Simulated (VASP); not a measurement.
# MgRh (Pm-3m) in VASP: further runs, part 2 of 2

VASP 6.6.1.

**4. Single point, r2SCAN (15.64 Å³/atom)**

This run uses another cell than the first one, of 15.64 Å³/atom.

POSCAR

```
MgRh
1.0
    3.1509723284      0.0000000000      0.0000000000
    0.0000000000      3.1509723284      0.0000000000
    0.0000000000      0.0000000000      3.1509723284
Mg Rh
1 1
Direct
    0.0000000000      0.0000000000      0.0000000000
    0.5000000000      0.5000000000      0.5000000000
```

INCAR.step1

```
  ALGO = Normal
  EDIFF = 1E-4
  ENCUT = 520
  GGA = PE
  ISMEAR = 0
  LASPH = True
  LCHARG = False
  LREAL = False
  LWAVE = True
  NBANDS = 16
  NELM = 100
  PREC = Accurate
  SIGMA = 0.1
```

INCAR.step2

```
  ALGO = Normal
  EDIFF = 1E-7
  ENCUT = 520
  ISIF = 2
  ISMEAR = 0
  ISTART = 1
  LASPH = True
  LCHARG = True
  LELF = True
  LMIXTAU = True
  LREAL = False
  LVHAR = True
  LWAVE = False
  METAGGA = R2SCAN
  NBANDS = 16
  NELM = 100
  PREC = Accurate
  SIGMA = 0.1
```

KPOINTS

```
k-points
0
Gamma
  14 14 14
```

Potentials or basis: VASP PAW PBE potentials, release 64 (Mg, Rh_pv).

Command:

```console
$ cat potpaw_PBE.64/Mg/POTCAR potpaw_PBE.64/Rh_pv/POTCAR > POTCAR
$ cp INCAR.step1 INCAR
$ mpirun -np 1 vasp_std > vasp.out
$ cp INCAR.step2 INCAR
$ mpirun -np 1 vasp_std > vasp.out
```

OUTCAR:

```text
EDIFF = 1E-7
   ENCUT = 520
   ISIF = 2
   ISMEAR = 0
   ISTART = 1
   LASPH = True
   LREAL = False
   METAGGA = R2SCAN
   NELM = 100
   PREC = Accurate

 ion  position               nearest neighbor table
   1  0.000  0.000  0.000-   2 2.73   2 2.73   2 2.73   2 2.73   2 2.73   2 2.73   2 2.73   2 2.73

   2  0.500  0.500  0.500-   1 2.73   1 2.73   1 2.73   1 2.73   1 2.73   1 2.73   1 2.73   1 2.73

  LATTYP: Found a simple cubic cell.
 ALAT       =     3.1509723284

  Lattice vectors:

 A1 = (   3.1509723284,   0.0000000000,   0.0000000000)
 A2 = (   0.0000000000,   3.1509723284,   0.0000000000)
 A3 = (   0.0000000000,   0.0000000000,   3.1509723284)

Analysis of symmetry for initial positions (statically):
=====================================================================
 Subroutine PRICEL returns:
 Original cell was already a primitive cell.

 Routine SETGRP: Setting up the symmetry group for a
 simple cubic supercell.

 Subroutine GETGRP returns: Found 48 space group operations
 (whereof 48 operations were pure point group operations)
 out of a pool of 48 trial point group operations.

The static configuration has the point symmetry O_h .

Analysis of symmetry for dynamics (positions and initial velocities):
=====================================================================
 Subroutine PRICEL returns:
 Original cell was already a primitive cell.

 Routine SETGRP: Setting up the symmetry group for a
 simple cubic supercell.

 Subroutine GETGRP returns: Found 48 space group operations
 (whereof 48 operations were pure point group operations)
 out of a pool of 48 trial point group operations.

The dynamic configuration has the point symmetry O_h .

 Subroutine INISYM returns: Found 48 space group operations
 (whereof 48 operations are pure point group operations),
 and found     1 'primitive' translations

----------------------------------------------------------------------------------------

[... 113 lines left out ...]
  volume/ion in A,a.u.               =      15.64       105.56
  Fermi-wavevector in a.u.,A,eV,Ry     =   1.335918  2.524519 24.282012  1.784678
  Thomas-Fermi vector in A             =   2.464585
   LORBIT       =      0    0 simple, 1 ext, 2 COOP (PROOUT), +10 PAW based schemes
   METAGGA = R2SCAN    functional components
   LHFCALC =     F    Hartree Fock is set to
   AEXX    =    0.0000 exact exchange contribution
   IVDW    =     0    specifies the selected vdW correction
   LEPSILON=     F    determine dielectric tensor
   LRPA    =     F    only Hartree local field effects (RPA)
 non-spin polarized calculation
 Gauss-broadening in eV      SIGMA  =   0.10
  energy-cutoff  :      520.00
  volume of cell :       31.28
 maximum number of plane-waves:       861
 NGX is ok and might be reduce to    24
   NGX = 11   NGY = 11   NGZ = 11

 number of electron      16.9999991 magnetization

 Free energy of the ion-electron system (eV)
  ---------------------------------------------------
  ext. energy  EPLUGINS =         0.00000000
  ---------------------------------------------------
  free energy    TOTEN  =       -29.21394058 eV

  energy without entropy =      -29.20830889  energy(sigma->0) =      -29.21112474

 E-fermi :   6.0584     XC(G=0): -12.2841

 val. band max:        6.0509991950   @ k =   0.4286   0.4286   0.0714
 cond. band min:       6.1170938229   @ k =   0.4286   0.3571   0.3571
 fundamental gap:      0.0660946279
 Fermi energy:         6.0584466424

 k-point     1 :       0.0000    0.0000    0.0000
  band No.  band energies     occupation
      1     -40.4423      2.00000
      2     -40.4423      2.00000
      3     -40.4423      2.00000
      4      -0.9873      2.00000
      5       3.3165      2.00000
      6       3.3165      2.00000
[... 433 lines left out ...]
      3     -40.4342      2.00000
      4       1.6669      2.00000
      5       3.5039      2.00000
      6       4.2154      2.00000
[... 8 lines left out ...]
     15      22.8860      0.00000
     16      23.6055      0.00000

 [... further k-points ...]

------------------------ aborting loop because EDIFF is reached ----------------------------------------

  FORCE on cell =-STRESS in cart. coord.  units (eV):
  Direction    XX          YY          ZZ          XY          YZ          ZX
  --------------------------------------------------------------------------------------
  -------------------------------------------------------------------------------------
  Total       -1.3100918     -1.3100918     -1.3100918      0.0000000     -0.0000000      0.0000000
  in kB      -67.0932068    -67.0932068    -67.0932068      0.0000000     -0.0000000      0.0000000
  external PRESSURE =     -67.0932068 kB  Pullay stress =       0.0000000 kB

 VOLUME and BASIS-vectors are now :
 -----------------------------------------------------------------------------
  energy-cutoff  :      520.00
  volume of cell :       31.28
      direct lattice vectors                 reciprocal lattice vectors
     3.150972328  0.000000000  0.000000000     0.317362355  0.000000000  0.000000000
     0.000000000  3.150972328  0.000000000     0.000000000  0.317362355  0.000000000
     0.000000000  0.000000000  3.150972328     0.000000000  0.000000000  0.317362355

 POSITION                                       TOTAL-FORCE (eV/Angst)
 -----------------------------------------------------------------------------------
      0.00000      0.00000      0.00000         0.000000      0.000000      0.000000
      1.57549      1.57549      1.57549         0.000000      0.000000      0.000000
 -----------------------------------------------------------------------------------
    total drift:                                0.000000     -0.000000     -0.000000

  FREE ENERGIE OF THE ION-ELECTRON SYSTEM (eV)
  ---------------------------------------------------
  free  energy   TOTEN  =       -29.2139405814 eV

  energy  without entropy=      -29.2083088904  energy(sigma->0) =      -29.21112474
```

OSZICAR.step1:

```text
N       E                     dE             d eps       ncg     rms          rms(c)
DAV:   1     0.123449321876E+03    0.12345E+03   -0.99268E+03  4032   0.101E+03
DAV:   2    -0.803126812176E+01   -0.13148E+03   -0.12497E+03  4368   0.292E+02
DAV:   3    -0.985952517503E+01   -0.18283E+01   -0.18248E+01  4672   0.379E+01
DAV:   4    -0.987067205402E+01   -0.11147E-01   -0.11146E-01  4464   0.303E+00
DAV:   5    -0.987084669405E+01   -0.17464E-03   -0.17464E-03  4712   0.390E-01    0.500E+00
DAV:   6    -0.972886247299E+01    0.14198E+00   -0.88103E-01  4024   0.106E+01    0.179E+00
DAV:   7    -0.965767802815E+01    0.71184E-01   -0.12823E-01  4072   0.415E+00    0.117E+00
DAV:   8    -0.964730303969E+01    0.10375E-01   -0.89356E-03  4520   0.819E-01    0.967E-02
DAV:   9    -0.964714639186E+01    0.15665E-03   -0.42302E-04  4688   0.201E-01    0.609E-02
DAV:  10    -0.964713874079E+01    0.76511E-05   -0.16225E-05  2344   0.458E-02
   1 F= -.96471387E+01 E0= -.96439316E+01  d E =-.641422E-02
```

Run time: 92 s. Hardware: 1 thread of Intel Xeon Platinum 8488C (Sapphire Rapids), shared host; peak memory 0.18 GiB.

Results:

* Free energy: -29.2139 eV
* Pressure: -6.7 GPa
* Band gap on the k mesh: zero (an odd number of electrons rules out a gap without spin polarisation)

Levels at points of the mesh, in eV from the Fermi level:
```
           k point  band 7  band 8  band 9  band 10  band 11  band 12
(0.00, 0.00, 0.00)   -0.24   -0.24   -0.24     8.61     8.61     8.61
(0.50, 0.00, 0.00)   -1.25   -1.25   -0.11     1.75     9.64    12.13
(0.50, 0.50, 0.00)   -1.09    0.73    0.73     0.76     4.62     7.45
(0.50, 0.50, 0.50)    0.82    0.82    4.73     4.73     4.73     8.06
```

Caveat: the cell stands under tension; the PAW data sets were made with another functional, which shifts forces and pressure a little.

**5. Overview**

| cell | k mesh | gap on the mesh (eV) | pressure (GPa) |
| --- | --- | --- | --- |
| a = 3.099 Å, 2 atoms | 6 × 6 × 6 | none | -1.7 |
| a = 3.059 Å, 2 atoms | 14 × 14 × 14 | none | 4.0 |
| a = 3.151 Å, 2 atoms | 14 × 14 × 14 | none | -6.7 |

Alike in all rows: task single point; level r2SCAN; potentials or basis VASP PAW PBE potentials, release 64 (Mg, Rh_pv); no spin polarisation; cutoff (eV) 520; smearing gaussian 0.1 eV.

Caveats: the PAW data sets were made with another functional, which shifts forces and pressure a little; the cell stands under pressure (at least some runs); the cell stands under tension (at least some runs).

Absolute energies hang on the potentials; compare differences alone.
